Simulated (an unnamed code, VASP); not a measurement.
# AlAs: VASP beside the unnamed code, part 2 of 2

Wanted: the spread between two codes on one cell, functional and k mesh. The cell is taken from a series of runs on this material, whose earlier steps may have relaxed, scaled, displaced or heated it; both programs get it as it stands.

VASP 6.6.1 and the unnamed code.

So far: Set-up; VASP: zone-centre phonons, LDA.

## 3. The unnamed code: zone-centre phonons, LDA

Level of this step: the unnamed code beside VASP: Kohn-Sham DFT, plane waves, LDA (unnamed code).

The unnamed code runs on its PAW soft_1 files.

The same cell, functional (in two slightly different forms) and mesh now go to the unnamed code, which takes its cutoff from its data sets.

The input, input.yaml:

```yaml
crystal:
  lattice:
    - [0.0, 2.7300036123, 2.8970612647]
    - [2.7300036123, 0.0, 2.8970612647]
    - [2.7300036123, 2.7300036123, 0.0]
  atoms:
    - { symbol: Al, position: [0.0, 0.0, 0.0] }
    - { symbol: As, position: [0.75, 0.75, 0.75] }
kpoints:
  mp_grid: { grid: [12, 12, 12] }
hamiltonian:
  xc: lda
  pseudopotentials: { kind: paw, paw: { folder: soft_1 }, xc_functional: pbe }
scf:
  occupations: { method: fixed }
output:
  eigenvalues: true
phonons:
  method: dfpt
  dielectric: true
  rigid_motions: translations
```

The run is started by

```bash
$ dft run input.yaml --threads 4 --pin off --max-ram 10240MiB --backend cpu --events-out ev --progress --plain --runs-dir out
```

Numbers of over 12 decimals in the logs are rounded to 6 here.

Output:

```text
Engine: dft, x86_64-unknown-linux-gnu
Pseudopotentials: kind: paw
Pseudopotential: Al, paw, valence charge 3, recommended cutoff 420 eV (normal), soft_1/Al.paw
Pseudopotential: As, paw, valence charge 15, recommended cutoff 420 eV (normal), soft_1/As.paw
Functional definition: SPW92
  exchange = slater_x
  correlation = pw_c
Crystal: 2 atoms, lattice volume = 43.183 Å³
Basis set: ecut = 420 eV, 869 PW (Γ), exchange–correlation on 54×54×54 points (8 copies of the dense FFT grid, shifted against one another)
Bands: 13, of which v1, the nominal top of the filled ones, is band 9 counted from 1 (8 counted from 0)
Symmetry: 8 space group operations
k-points: 868 of 1728 (irreducible under 1 space group operation, time reversal used)
Non-local potential: Al, projectors of the file, l = 0: 2, l = 1: 2, l = 2: 1
Non-local potential: As, projectors of the file, l = 0: 2, l = 1: 2, l = 2: 3, l = 3: 1
PAW form: soft (Blöchl's): semilocal exchange-correlation on the pseudo side does not see the compensation charge
PAW frozen core: Al, regenerated for the run's functional, and the local potential with it (the file was generated under x = pbe(κ = 0.804, μ = 0.219515), c = pbe(β = 0.066725))
PAW frozen core: As, regenerated for the run's functional, and the local potential with it (the file was generated under x = pbe(κ = 0.804, μ = 0.219515), c = pbe(β = 0.066725))
PAW one-centre angular grid: Al, 110 points (default); XC on 64 Gauss nodes
PAW one-centre angular grid: As, 590 points (default); XC on 64 Gauss nodes
Initial density: superposition of atomic densities (chi_scale 0.1, normalization cell, long waves kept (reshape's long-wave potential 0.00 eV rms))
Initial wavefunctions: pseudopotential atomic-orbital guess
Functional: x = slater, c = lda
SCF iter   1: F=—  HF=-5287.746278 eV  |F-HF|=—  |Δ(HF+E_count)|=         —  Δρ=3.94e-2  dr2=7.95e-1  ethr=3.10e-3  ⟨swp⟩=4.6  Hψ=58192  notcnv=0  defer=1529
preconditioner: auto → none  [insulator: Δε(μ)=1.651 eV  Ē_g=10.382 eV  n_scr=14 (ndim 8)  ℏωp=16.0 eV  f_vac=0.000  ε∞_Penn≈3.4]
SCF iter   2: F=—  HF=-5287.496705 eV  |F-HF|=—  |Δ(HF+E_count)|=   2.50e-1  Δρ=1.63e-2  dr2=8.52e-2  ethr=3.10e-3  ⟨swp⟩=2.1  Hψ=20995  notcnv=0  defer=1542
SCF iter   3: F=—  HF=-5287.469515 eV  |F-HF|=—  |Δ(HF+E_count)|=   2.72e-2  Δρ=4.24e-3  dr2=7.90e-3  ethr=4.73e-4  ⟨swp⟩=2.4  Hψ=20486  notcnv=0  defer=1642
SCF iter   4: F=—  HF=-5287.465982 eV  |F-HF|=—  |Δ(HF+E_count)|=   3.53e-3  Δρ=9.60e-4  dr2=2.21e-4  ethr=4.39e-5  ⟨swp⟩=2.0  Hψ=20683  notcnv=0  defer=1735
SCF iter   5: F=—  HF=-5287.465931 eV  |F-HF|=—  |Δ(HF+E_count)|=   5.07e-5  Δρ=1.66e-4  dr2=4.45e-6  ethr=1.23e-6  ⟨swp⟩=3.0  Hψ=17110  notcnv=0  defer=1735
SCF iter   6: F=—  HF=-5287.465931 eV  |F-HF|=—  |Δ(HF+E_count)|=   3.86e-7  Δρ=2.12e-5  dr2=6.93e-8  ethr=2.47e-8  ⟨swp⟩=2.0  Hψ=14623  notcnv=0
SCF iter   7: F=—  HF=-5287.465931 eV  |F-HF|=—  |Δ(HF+E_count)|=   6.17e-8  Δρ=7.79e-7  dr2=1.59e-10  ethr=3.85e-10  ⟨swp⟩=2.0  Hψ=15914  notcnv=0
SCF iter   8: F=-5287.465931 eV  HF=-5287.465931 eV  |F-HF|=1.82e-12  |Δ(HF+E_count)|=  9.46e-11  Δρ=1.20e-7  dr2=4.51e-12  ethr=1.00e-12  ⟨swp⟩=7.4  Hψ=65838  notcnv=0
SCF 1 converged in 8 iterations: F = -5287.465931 eV  dr2 = 4.51e-12
  greatest PAW one-centre occupation: 0.999 electrons in one spin orbital (limit 2), on the As atom at site 1 (counted from 0), in its partial waves of l = 2
NSCF: frozen V_eff on 3 k-points
DFPT response loops at Γ: preconditioner auto → none (the input reference at scf.mixing.eps_inf says where Resta's filter doesn't serve); β = 0.50; Broyden in place of MSR1
── the response to a field inside a basis, on 12×12×12 k-points: an SCF that follows is theirs, and a resumed run solves both again ──
Bands: 10, of which v1, the nominal top of the filled ones, is band 9 counted from 1 (8 counted from 0)
k-points: 468 of 1728 (irreducible under 2 space group operations, time reversal used)
Initial density: handed on by an earlier stage of this run
Initial wavefunctions: pseudopotential atomic-orbital guess (no wavefunctions were taken with the density)
Eigensolver: Dense (468 Hₖ)
SCF iter   1: F=—  HF=-5287.465078 eV  |F-HF|=—  |Δ(HF+E_count)|=         —  Δρ=7.45e-5  dr2=8.22e-7  ethr=1.00e-1
preconditioner: auto → none  [insulator: Δε(μ)=1.158 eV  Ē_g=7.824 eV  n_scr=14 (ndim 8)  ℏωp=16.0 eV  f_vac=0.000  ε∞_Penn≈5.2]
SCF iter   2: F=—  HF=-5287.465078 eV  |F-HF|=—  |Δ(HF+E_count)|=   1.41e-7  Δρ=4.14e-5  dr2=2.91e-7  ethr=4.57e-9
SCF iter   3: F=-5287.465078 eV  HF=-5287.465078 eV  |F-HF|=2.99e-8  |Δ(HF+E_count)|=   7.52e-8  Δρ=8.73e-6  dr2=2.30e-8  ethr=1.61e-9
SCF 1 converged in 3 iterations: F = -5287.465078 eV  dr2 = 2.30e-8
DFPT response loops at Γ: mixed as the last ones told, above
WARN: field response: ε∞ stands inside a basis, on 12×12×12 points; the force constants stand on the 12×12×12 k-mesh, whose period is 13.64 times the interband length at k = (0.0000, 0.0000, 0.0000), direct gap 2.098 eV, under 14: take them and everything formed from them as unconverged, and compare with a denser kpoints.mp_grid
SCF converged after 8 iterations
Free energy (F): -5287.465931 eV
Harris-Foulkes:  -5287.465931 eV  (|F-HF|=1.82e-12)
Internal energy: -5287.465931 eV  (E = F + TS)
E sigma→0 (E₀):  -5287.465931 eV
Fermi energy:    6.510652 eV
--- Per-component energies (eV) ---
  E_band       = -268.531714
  E_kinetic    = 122.730378
  E_local      = -2348.102132  (includes V_loc(G=0)·N_el)
  E_nonlocal   = -378.744370
  E_hartree    = 1281.169816
  E_xc         = -108.439051
  E_vxc        = -104.544793  (∫ρ·V_xc dr)
  E_paw        = -2377.644961  (= ΣΔE_a)
  E_vpaw       = -122.210330  (= ΣTr[D̂ρ^β])
  E_aug_tail   = -0.000010  (compensation charges beyond the density's cutoff)
  E_ewald      = -1480.566546
  E_core_change = 2.130946  (= ΣΔE_core)
  E_smearing   = -0.000000  (= −TS)
  E_closure    = -0.000000  (closes the sum)
  Σ components = -5287.465931   (vs F -5287.465931, Δ=0.00e0)
--- Band table (eV; the first three rows and the last of 868) ---
  k-point 0: bands = [... 5 lower, -5.7858, 6.1842, 6.5107, 6.5107, 8.6089, 10.7409, 10.7409, 10.8239]
  k-point 1: bands = [... 5 lower, -5.7132, 5.5784, 6.2240, 6.4448, 9.1315, 10.7889, 10.8862, 11.0273]
  k-point 2: bands = [... 5 lower, -5.5018, 4.2389, 5.9755, 6.2845, 9.3216, 11.1402, 11.2253, 11.7709]
  k-point 867: bands = [... 5 lower, -4.2644, 0.6013, 5.2859, 5.8111, 8.5136, 10.9493, 11.3528, 14.1268]
--- Phonons (Γ-DFPT): 4 representative perturbations + reference, on 868 of 1728 k-points (Σ response iterations 13) ---
  k mesh reduced under 1 symmetry operation, with k and −k counted as one. Each operation leaves every solved perturbation unchanged. A smaller set is not considered because the run solves the response to a homogeneous field
  ASR residual: 7.049e-5 → 0.000e0 eV/Å²; symmetrization residual: 1.400e-6 eV/Å²
  ASR residual per site (eV/Å²): 2.43e-5 7.05e-5
  Γ frequencies (cm⁻¹): 0.00 0.00 0.00 367.10 367.10 375.88
  ε∞ (high-frequency dielectric tensor):
        9.246483     0.000000     0.000000
        0.000000     9.246483     0.000000
        0.000000     0.000000     9.605491
  ε⁰ (static dielectric tensor: ions relaxed, cell fixed):
       11.039616    -0.000000     0.000000
       -0.000000    11.039616    -0.000000
        0.000000    -0.000000    11.778042
  ε⁰ − ε∞ (ionic part):
        1.793133    -0.000000     0.000000
       -0.000000     1.793133    -0.000000
        0.000000    -0.000000     2.172550
  softest optical mode at Γ: 367.10 cm⁻¹; the repairs (sum rule, projections) moved no ω² at Γ by more than (0.58 cm⁻¹)²
  Born effective charges Z* (e; rows j = field, columns β = displacement):
    site 0:
         2.05108   -0.00000    0.00000
         0.00000    2.05108    0.00000
         0.00000   -0.00000    2.31165
    site 1:
        -2.05108    0.00000    0.00000
         0.00000   -2.05108    0.00000
        -0.00000    0.00000   -2.31165
  Z* charge neutrality: 7.407e-4 e pre-enforcement
  solved inside a basis spanned on kpoints, on 12×12×12 k-points, its susceptibility summed on 16×16×16: ε∞ is read to err by 2.7e-2, Z* by 1.7e-2 e (field_mesh: kpoints solves on kpoints); Z* is corrected for what the basis lacks
  optical modes at Γ without the LO–TO term, one row a degenerate level:
      ω (cm⁻¹)  modes    IR ((D/Å)²/amu)
        367.10      2             9.7853
        375.88      1             6.2147
  optical modes at Γ + LO–TO along q̂ = [1.0000, 0.0000, 0.0000]:
      ω (cm⁻¹)  modes    IR ((D/Å)²/amu)
        367.10      1             4.8926
        375.88      1             6.2147
        401.12      1             4.8926
  optical modes at Γ + LO–TO along q̂ = [0.0000, 1.0000, 0.0000]:
      ω (cm⁻¹)  modes    IR ((D/Å)²/amu)
        367.10      1             4.8926
        375.88      1             6.2147
        401.12      1             4.8926
  optical modes at Γ + LO–TO along q̂ = [0.0000, 0.0000, 1.0000]:
      ω (cm⁻¹)  modes    IR ((D/Å)²/amu)
        367.10      2             9.7853
        416.22      1             6.2147
```

It took 4 min on 4 threads of Intel Xeon at 2.50GHz (Skylake/Cascade Lake), shared host; peak memory 1.9 GiB.

## 4. Side by side

Known differences besides the potentials themselves: the two LDA forms differ slightly; fixed occupations in the unnamed code, narrow Gaussian smearing in VASP; VASP's response is taken on the typed mesh, the unnamed code refines its own for the field response alone; the data sets hold 18 valence electrons in the unnamed code (on its PAW soft_1 files) and 8 in VASP; the cutoff is 420 eV in the unnamed code and 500 eV in VASP; VASP's log shows a relativistic correction to its local exchange, the unnamed code's none. Total energies have different zeros and are not compared.

The two programs side by side:

```
                                     quantity  unnamed  VASP  difference
                                        ε∞ xx    9.25   9.30     -0.57 %
                                        ε∞ yy    9.25   9.30     -0.57 %
                                        ε∞ zz    9.61   9.64     -0.40 %
Born charge of Al1 (mean of the diagonal) (e)    2.14   2.11       +0.02
Born charge of As2 (mean of the diagonal) (e)   -2.14  -2.11       -0.02
                   optical mode 1 to 2 (cm⁻¹)   367.1  369.6     -0.69 %
                        optical mode 3 (cm⁻¹)   375.9  378.8     -0.78 %
```

Modes are paired by rising frequency, not by their patterns, so a pair may set unlike modes beside each other; they are those without the splitting of longitudinal modes.

## 5. Outcome

- r.m.s. difference of the optical zone-centre modes, each program's sorted by frequency (zone-centre phonons, LDA): 2.7 cm⁻¹
- difference in optical mode 3 (zone-centre phonons, LDA): -0.8 %

What this shows: The r.m.s. difference of the optical zone-centre modes, each program's sorted by frequency is 2.7 cm⁻¹ (zone-centre phonons, LDA). The data sets hold unlike numbers of valence electrons (18 in the unnamed code and 8 in VASP), so part of the differences may come from the potentials. Among the rows given in per cent, the largest difference of the zone-centre phonons, LDA pair is in optical mode 3, -0.8 %. How closely two codes agree says nothing of how well the functional describes the real material.

[Lines on the potential files, build, host, timing and source positions are cut from VASP's logs without a mark.]

[Logs are printed without paths, hosts, clocks, repeated set-up lines and the standing remarks that a program may print on its own settings, such as how far it seeks lower states.]

[Hosts, paths, dates, database ids (printed as entryN), source tags and the programs' standing remarks are cut or masked in the printed files.]

[VASP runs that did not converge can be left out without a line of their own.]
